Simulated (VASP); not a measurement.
# Be12V (I4/mmm) in VASP: relaxation of cell and atoms with LDA

Aim: the relaxation of cell and atoms of Be12V with LDA.

Program: VASP 6.6.1. These are calculated values, not measurements. Logs are shortened: lines on timing, memory, paths and dates and some standing lists are left out, and cuts for length are marked.

### Step 1. The cell of the first run

The structure is tetragonal, space group I4/mmm (No. 139). The conventional cell has a = 7.220 Å, b = 7.220 Å, c = 4.145 Å, α = 90.00°, β = 90.00°, γ = 90.00°. Within 2.8 Å of Be (site symmetry m2m) lie 10 Be at 2.10 to 2.35 Å and 2 V at 2.58 Å. Within 2.9 Å of Be (site symmetry m2m) lie 13 Be at 2.19 to 2.59 Å and 1 V at 2.52 Å. Be (site symmetry 2/m) has 10 Be at 2.07 to 2.20 Å within 2.7 Å. V (site symmetry 4/mmm) has 20 Be at 2.52 to 2.76 Å within 3.3 Å.

### Step 2. Relaxation of cell and atoms, LDA, collinear spin, ferromagnetic start

The input, INCAR:

```
SYSTEM = Be12V
PREC = Accurate ; ENCUT = 600
EDIFF = 1E-7 ; ISMEAR = 0
SIGMA = 0.1 ; LREAL = .False.
LASPH = .True. ; NELM = 150
ALGO = Normal ; ISIF = 3
LWAVE = .False. ; LCHARG = .False.
ISPIN = 2 ; MAGMOM = 0 0 0 0 0 0 0 0 0 0 0 0 2
LORBIT = 11 ; LMAXMIX = 4
GGA = CA ; IBRION = 2
NSW = 80 ; EDIFFG = -0.005
KPAR = 4
```

The input, KPOINTS:

```
regular mesh
0
Gamma
  8 8 8
  0 0 0
```

The input, POSCAR:

```
Be12V
1.0
   -3.6101927645      3.6101927645      2.0726300970
    3.6101927645     -3.6101927645      2.0726300970
    3.6101927645      3.6101927645     -2.0726300970
Be V
12 1
Direct
    0.2878001300      0.5000000000      0.7878001300
    0.0000000000      0.6515140100      0.6515140100
    0.3484859900      0.0000000000      0.3484859900
    0.6515140100      0.0000000000      0.6515140100
    0.5000000000      0.2878001300      0.7878001300
    0.0000000000      0.5000000000      0.0000000000
    0.7121998700      0.5000000000      0.2121998700
    0.0000000000      0.3484859900      0.3484859900
    0.5000000000      0.7121998700      0.2121998700
    0.5000000000      0.5000000000      0.5000000000
    0.0000000000      0.0000000000      0.5000000000
    0.5000000000      0.0000000000      0.0000000000
    0.0000000000      0.0000000000      0.0000000000
```

Potentials or basis: VASP PAW LDA potentials, release 64 (Be, V_sv).

Command:

```console
cat potpaw_LDA.64/Be/POTCAR potpaw_LDA.64/V_sv/POTCAR > POTCAR
mpirun -np 4 vasp_std > vasp.out
```

OUTCAR:

```text
SYSTEM = Be12V
   PREC = Accurate
   ENCUT = 600
   EDIFF = 1E-7
   ISMEAR = 0
   LREAL = .False.
   LASPH = .True.
   NELM = 150
   ISIF = 3
   ISPIN = 2
   LORBIT = 11
   GGA = CA
   IBRION = 2
   NSW = 80
   EDIFFG = -0.005

 ion  position               nearest neighbor table
   1  0.288  0.500  0.788-   6 2.10  10 2.10  12 2.10  11 2.10   9 2.17   5 2.17   4 2.29   4 2.29
                             8 2.35   2 2.35  13 2.58  13 2.58
   2  0.000  0.652  0.652-   8 2.19   6 2.20  11 2.20  12 2.20  10 2.20   5 2.29   5 2.29   7 2.35
                             1 2.35  13 2.52
   3  0.348  0.000  0.348-   4 2.19  10 2.20  11 2.20  12 2.20   6 2.20   7 2.29   7 2.29   9 2.35
                             5 2.35  13 2.52
   4  0.652  0.000  0.652-   3 2.19   6 2.20  11 2.20  12 2.20  10 2.20   1 2.29   1 2.29   5 2.35
                             9 2.35  13 2.52
   5  0.500  0.288  0.788-   6 2.10  10 2.10  12 2.10  11 2.10   7 2.17   1 2.17   2 2.29   2 2.29
                             3 2.35   4 2.35  13 2.58  13 2.58
   6  0.000  0.500  0.000-  12 2.07  12 2.07   9 2.10   1 2.10   5 2.10   7 2.10   2 2.20   4 2.20
                             8 2.20   3 2.20
   7  0.712  0.500  0.212-   6 2.10  10 2.10  11 2.10  12 2.10   9 2.17   5 2.17   3 2.29   3 2.29
                             8 2.35   2 2.35  13 2.58  13 2.58
   8  0.000  0.348  0.348-   2 2.19   6 2.20  10 2.20  11 2.20  12 2.20   9 2.29   9 2.29   7 2.35
                             1 2.35  13 2.52
   9  0.500  0.712  0.212-  10 2.10  11 2.10  12 2.10   6 2.10   1 2.17   7 2.17   8 2.29   8 2.29
                             3 2.35   4 2.35  13 2.58  13 2.58
  10  0.500  0.500  0.500-  11 2.07  11 2.07   7 2.10   9 2.10   1 2.10   5 2.10   4 2.20   3 2.20
                             8 2.20   2 2.20
  11  0.000  0.000  0.500-  10 2.07  10 2.07   1 2.10   7 2.10   9 2.10   5 2.10   3 2.20   4 2.20
                             2 2.20   8 2.20
  12  0.500  0.000  0.000-   6 2.07   6 2.07   7 2.10   9 2.10   1 2.10   5 2.10   4 2.20   3 2.20
                             2 2.20   8 2.20
  13  0.000  0.000  0.000-   2 2.52   3 2.52   4 2.52   8 2.52   9 2.58   1 2.58   5 2.58   7 2.58
                             7 2.58   9 2.58   1 2.58   5 2.58

  LATTYP: Found a body centered tetragonal cell.
 ALAT       =     7.2203855290
 C/A-ratio  =     0.5741051052

  Lattice vectors:

 A1 = (  -3.6101927645,   3.6101927645,   2.0726300970)
 A2 = (   3.6101927645,  -3.6101927645,   2.0726300970)
 A3 = (   3.6101927645,   3.6101927645,  -2.0726300970)

Analysis of symmetry for initial positions (statically):
=====================================================================
 Subroutine PRICEL returns:
 Original cell was already a primitive cell.

 Routine SETGRP: Setting up the symmetry group for a
 body centered tetragonal supercell.

 Subroutine GETGRP returns: Found 16 space group operations
 (whereof 16 operations were pure point group operations)
 out of a pool of 16 trial point group operations.

The static configuration has the point symmetry D_4h.

Analysis of symmetry for dynamics (positions and initial velocities):
=====================================================================
 Subroutine PRICEL returns:
 Original cell was already a primitive cell.

 Routine SETGRP: Setting up the symmetry group for a
 body centered tetragonal supercell.

 Subroutine GETGRP returns: Found 16 space group operations
 (whereof 16 operations were pure point group operations)
 out of a pool of 16 trial point group operations.

The dynamic configuration has the point symmetry D_4h.

Analysis of structural, dynamic, and magnetic symmetry:
=====================================================================
 Subroutine PRICEL returns:
 Original cell was already a primitive cell.

 Routine SETGRP: Setting up the symmetry group for a
 body centered tetragonal supercell.

 Subroutine GETGRP returns: Found 16 space group operations
 (whereof 16 operations were pure point group operations)
 out of a pool of 16 trial point group operations.

The overall configuration has the point symmetry D_4h.

 Subroutine INISYM returns: Found 16 space group operations
 (whereof 16 operations are pure point group operations),
 and found     1 'primitive' translations

----------------------------------------------------------------------------------------

                                     Primitive cell

  volume of cell :     108.0544

  direct lattice vectors                    reciprocal lattice vectors
    -3.610192764  3.610192764  2.072630097     0.000000000  0.138496760  0.241239380
     3.610192764 -3.610192764  2.072630097     0.138496760  0.000000000  0.241239380
     3.610192764  3.610192764 -2.072630097     0.138496760  0.138496760  0.000000000

  length of vectors
     5.510243108  5.510243108  5.510243108     0.278168638  0.278168638  0.195863996

  position of ions in fractional coordinates (direct lattice)
     0.287800130  0.500000000  0.787800130
[... 33 lines left out ...]
Automatic generation of k-mesh.
 Grid dimensions read from file:
 generate k-points for:    8    8    8

 Generating k-lattice:

  Cartesian coordinates                     Fractional coordinates (reciprocal lattice)
     0.000000000  0.017312095  0.030154923     0.125000000  0.000000000  0.000000000
     0.017312095  0.000000000  0.030154923     0.000000000  0.125000000  0.000000000
     0.017312095  0.017312095  0.000000000     0.000000000  0.000000000  0.125000000

  Length of vectors
     0.034771080  0.034771080  0.024483000

  Shift w.r.t. Gamma in fractional coordinates (k-lattice)
     0.000000000  0.000000000  0.000000000

 Subroutine IBZKPT returns following result:
 ===========================================

 Found     59 irreducible k-points:

 Following reciprocal coordinates:
            Coordinates               Weight
  0.000000  0.000000  0.000000      1.000000
  0.125000  0.000000  0.000000      8.000000
  0.250000  0.000000  0.000000      8.000000
  0.375000  0.000000  0.000000      8.000000
  0.500000  0.000000  0.000000      4.000000
  0.125000  0.125000  0.000000      8.000000
[... 16 lines left out ...]
  0.250000  0.125000  0.125000     16.000000
  0.375000  0.125000  0.125000      8.000000
 [... further k-points ...]
   k-points           NKPTS =     59   k-points in BZ     NKDIM =     59   number of bands    NBANDS=     26
   number of dos      NEDOS =    301   number of ions     NIONS =     13
   total plane-waves  NPLWV = 110592
   dimension x,y,z NGX =    48 NGY =   48 NGZ =   48
   dimension x,y,z NGXF=    96 NGYF=   96 NGZF=   96
   ions per type =              12   1
   NGX,Y,Z   is equivalent  to a cutoff of  14.48, 14.48, 14.48 a.u.
   NGXF,Y,Z  is equivalent  to a cutoff of  28.96, 28.96, 28.96 a.u.
 SYSTEM =  Be12V
   PREC   = accura    normal or accurate (medium, high low for compatibility)
   ISTART =      0    job   : 0-new  1-cont  2-samecut
   ICHARG =      2    charge: 1-file 2-atom 10-const
   ISPIN  =      2    spin polarized calculation?
   LNONCOLLINEAR =      F non collinear calculations
   LSORBIT =      F    spin-orbit coupling
   LASPH  =      T    aspherical Exc in radial PAW
   ENCUT  =  600.0 eV  44.10 Ry    6.64 a.u.  11.01 11.01 11.01*2*pi/ulx,y,z
   NELM   =    150;   NELMIN=  2; NELMDL= -5     # of ELM steps
   EDIFF  = 0.1E-06   stopping-criterion for ELM
   LREAL  =      F    real-space projection
   EDIFFG = -.5E-02   stopping-criterion for IOM
   NSW    =     80    number of steps for IOM
   IBRION =      2    ionic relax: 0-MD 1-quasi-New 2-CG
   NFREE  =      1    steps in history (QN), initial steepest desc. (CG)
   ISIF   =      3    stress and relaxation
   ISYM   =      2    0-nonsym 1-usesym 2-fastsym
   POTIM  = 0.5000    time-step for ionic-motion
   TEBEG  =    0.0;   TEEND  =   0.0 temperature during run
   PSTRESS=    0.0 pullay stress
   NELECT =      37.0000    total number of electrons
   NUPDOWN=      -1.0000    fix difference up-down
   EMIN   =  10.00;   EMAX   =-10.00  energy-range for DOS
   EFERMI =   0.00;   METHOD = LEGACY
   ISMEAR =     0;   SIGMA  =   0.10  broadening in eV -4-tet -1-fermi 0-gaus
   EFERMI_NEDOS =   21; number of points for ismear=-14 and -15
   IALGO  =     38    algorithm
   IMIX   =      4    mixing-type and parameters
     AMIX     =   0.40;   BMIX     =  1.00
     AMIX_MAG =   1.60;   BMIX_MAG =  1.00
  volume/ion in A,a.u.               =       8.31        56.09
  Fermi-wavevector in a.u.,A,eV,Ry     =   1.145323  2.164346 17.847635  1.311764
  Thomas-Fermi vector in A             =   2.282012
   LORBIT       =     11    0 simple, 1 ext, 2 COOP (PROOUT), +10 PAW based schemes
   GGA     = CA    functional components
   LHFCALC =     F    Hartree Fock is set to
   AEXX    =    0.0000 exact exchange contribution
   IVDW    =     0    specifies the selected vdW correction
   LEPSILON=     F    determine dielectric tensor
   LRPA    =     F    only Hartree local field effects (RPA)
 conjugate gradient relaxation of ions
 spin polarized calculation
 Gauss-broadening in eV      SIGMA  =   0.10
  energy-cutoff  :      600.00
  volume of cell :      108.05
 maximum number of plane-waves:      3676
 NGX is ok and might be reduce to    48
   NGX = 21   NGY = 21   NGZ = 21

--------------------------------------- Ionic step        1  -------------------------------------------

 number of electron      36.9999997 magnetization       0.0297318

 Free energy of the ion-electron system (eV)
  ---------------------------------------------------
  ext. energy  EPLUGINS =         0.00000000
  ---------------------------------------------------
  free energy    TOTEN  =       -61.58673190 eV

  energy without entropy =      -61.56734554  energy(sigma->0) =      -61.57703872

------------------------ aborting loop because EDIFF is reached ----------------------------------------

  FORCE on cell =-STRESS in cart. coord.  units (eV):
  Direction    XX          YY          ZZ          XY          YZ          ZX
  --------------------------------------------------------------------------------------
  -------------------------------------------------------------------------------------
  Total       -4.1852061     -4.1852061     -4.2261851      0.0000000     -0.0000000      0.0000000
  in kB      -62.0561540    -62.0561540    -62.6637699      0.0000000     -0.0000000      0.0000000
  external PRESSURE =     -62.2586927 kB  Pullay stress =       0.0000000 kB
[... 175 lines left out ...]
--------------------------------------- Ionic step        5  -------------------------------------------

 number of electron      37.0000001 magnetization       0.0036899

 Free energy of the ion-electron system (eV)
  ---------------------------------------------------
  ext. energy  EPLUGINS =         0.00000000
  ---------------------------------------------------
  free energy    TOTEN  =       -61.68827162 eV

  energy without entropy =      -61.66953266  energy(sigma->0) =      -61.67890214

 E-fermi :   6.9484     XC(G=0): -11.1211

 val. band max:        6.9337634246   @ k =  -0.1250   0.5000   0.1250
 cond. band min:       6.9517954646   @ k =   0.5000   0.5000   0.1250
 fundamental gap:      0.0180320400
 Fermi energy:         6.9483581486

 spin component 1

 k-point     1 :       0.0000    0.0000    0.0000
  band No.  band energies     occupation
      1     -56.3006      1.00000
      2     -30.6162      1.00000
      3     -30.6162      1.00000
      4     -30.5041      1.00000
      5      -3.4935      1.00000
      6       0.0549      1.00000
[... 685 lines left out ...]
     25      11.2483      0.00000
     26      12.5940      0.00000

 [... further k-points ...]

 spin component 2

 k-point     1 :       0.0000    0.0000    0.0000
  band No.  band energies     occupation
      1     -56.2978      1.00000
      2     -30.6139      1.00000
      3     -30.6139      1.00000
      4     -30.5004      1.00000
      5      -3.4934      1.00000
      6       0.0550      1.00000
[... 727 lines left out ...]
  FREE ENERGIE OF THE ION-ELECTRON SYSTEM (eV)
  ---------------------------------------------------
  free  energy   TOTEN  =       -61.6882716217 eV

  energy  without entropy=      -61.6695326616  energy(sigma->0) =      -61.67890214

 reached required accuracy - stopping structural energy minimisation

 total charge

# of ion       s       p       d       tot
------------------------------------------
    1        0.443   0.838   0.000   1.281
    2        0.409   0.746   0.000   1.155
    3        0.409   0.746   0.000   1.155
    4        0.409   0.746   0.000   1.155
    5        0.443   0.838   0.000   1.281
    6        0.456   0.904   0.000   1.360
    7        0.443   0.838   0.000   1.281
    8        0.409   0.746   0.000   1.155
    9        0.443   0.838   0.000   1.281
   10        0.456   0.904   0.000   1.360
   11        0.456   0.904   0.000   1.360
   12        0.456   0.904   0.000   1.360
   13        2.229   6.212   3.108  11.549
--------------------------------------------------
tot          7.462  16.164   3.108  26.734

 magnetization (x)

# of ion       s       p       d       tot
------------------------------------------
    1       -0.000   0.000   0.000   0.000
    2       -0.000  -0.000   0.000  -0.000
    3       -0.000  -0.000   0.000  -0.000
    4       -0.000  -0.000   0.000  -0.000
    5       -0.000   0.000   0.000   0.000
    6       -0.000  -0.000   0.000  -0.000
    7       -0.000   0.000   0.000   0.000
    8       -0.000  -0.000   0.000  -0.000
    9       -0.000   0.000   0.000   0.000
   10       -0.000  -0.000   0.000  -0.000
   11       -0.000  -0.000   0.000  -0.000
   12       -0.000  -0.000   0.000  -0.000
   13        0.000   0.000   0.003   0.003
--------------------------------------------------
tot          0.000   0.000   0.003   0.003
```

Wall time 4.6 min (4 MPI ranks of Intel Xeon 6975P-C (Granite Rapids), shared host); peak memory 0.5 GiB.

Results:

```yaml
Free_energy: -61.6883 eV
Relaxed_volume: 7.92 Å³/atom
Relaxed_cell: a = 5.424 Å, b = 5.424 Å, c = 5.424 Å, α = 98.12°, β = 98.12°, γ = 135.85°
Space_group_after_relaxing_to_0.05_Å: I4/mmm (No. 139)
Energy_gained_by_relaxing: 7.8 meV/atom
Ionic_steps: 5
Pressure_after_relaxing: 0.0 GPa
Net_moment: 0.00 μB per cell
Valence_electrons_inside_the_program's_atomic_spheres: Be 1.28, 1.16, 1.36; V 11.55
```

The path:
| step | energy change (eV) | largest force (eV/Å) | pressure (GPa) | volume (Å³) |
| --- | --- | --- | --- | --- |
| 1 | 0.0000 | 0.0377 | -6.23 | 108.05 |
| 2 | -0.1011 | 0.0444 | -0.06 | 103.08 |
| 3 | -0.1011 | 0.0450 | 0.00 | 103.05 |
| 4 | -0.1015 | 0.0205 | 0.00 | 103.03 |
| 5 | -0.1015 | 0.0010 | 0.00 | 103.01 |

Final structure:
```
CELL_PARAMETERS angstrom
-3.55429 3.55429 2.03860
3.55429 -3.55429 2.03860
3.55429 3.55429 -2.03860
ATOMIC_POSITIONS crystal
Be 0.28807 0.50000 0.78807
Be 0.00000 0.65118 0.65118
Be 0.34882 0.00000 0.34882
Be 0.65118 0.00000 0.65118
Be 0.50000 0.28807 0.78807
Be 0.00000 0.50000 0.00000
Be 0.71193 0.50000 0.21193
Be 0.00000 0.34882 0.34882
Be 0.50000 0.71193 0.21193
Be 0.50000 0.50000 0.50000
Be 0.00000 0.00000 0.50000
Be 0.50000 0.00000 0.00000
V 0.00000 0.00000 0.00000
```

Levels at points of the mesh, in eV from the Fermi level:
Spin up:
```csv
k point,band 15,band 16,band 17,band 18,band 19,band 20,band 21,band 22,band 23,band 24
"(0.00, 0.00, 0.00)",-2.33,-2.33,-2.15,-1.94,-1.49,0.20,0.95,2.22,2.22,3.11
"(0.50, 0.00, 0.00)",-2.09,-2.03,-1.91,-0.04,0.07,0.66,0.73,2.36,2.62,3.55
"(0.50, 0.50, 0.00)",-2.25,-1.58,-1.07,-0.27,0.15,0.40,0.70,0.78,3.26,4.05
"(0.50, 0.50, 0.50)",-2.20,-1.69,-1.52,0.95,0.95,1.80,1.80,2.64,2.88,2.97
```
Spin down:
```
           k point  band 15  band 16  band 17  band 18  band 19  band 20  band 21  band 22  band 23  band 24
(0.00, 0.00, 0.00)    -2.32    -2.32    -2.15    -1.94    -1.49     0.20     0.95     2.22     2.22     3.11
(0.50, 0.00, 0.00)    -2.09    -2.03    -1.91    -0.04     0.07     0.67     0.73     2.36     2.62     3.55
(0.50, 0.50, 0.00)    -2.25    -1.58    -1.07    -0.26     0.15     0.40     0.70     0.78     3.26     4.05
(0.50, 0.50, 0.50)    -2.20    -1.68    -1.52     0.95     0.95     1.80     1.80     2.64     2.88     2.97
```
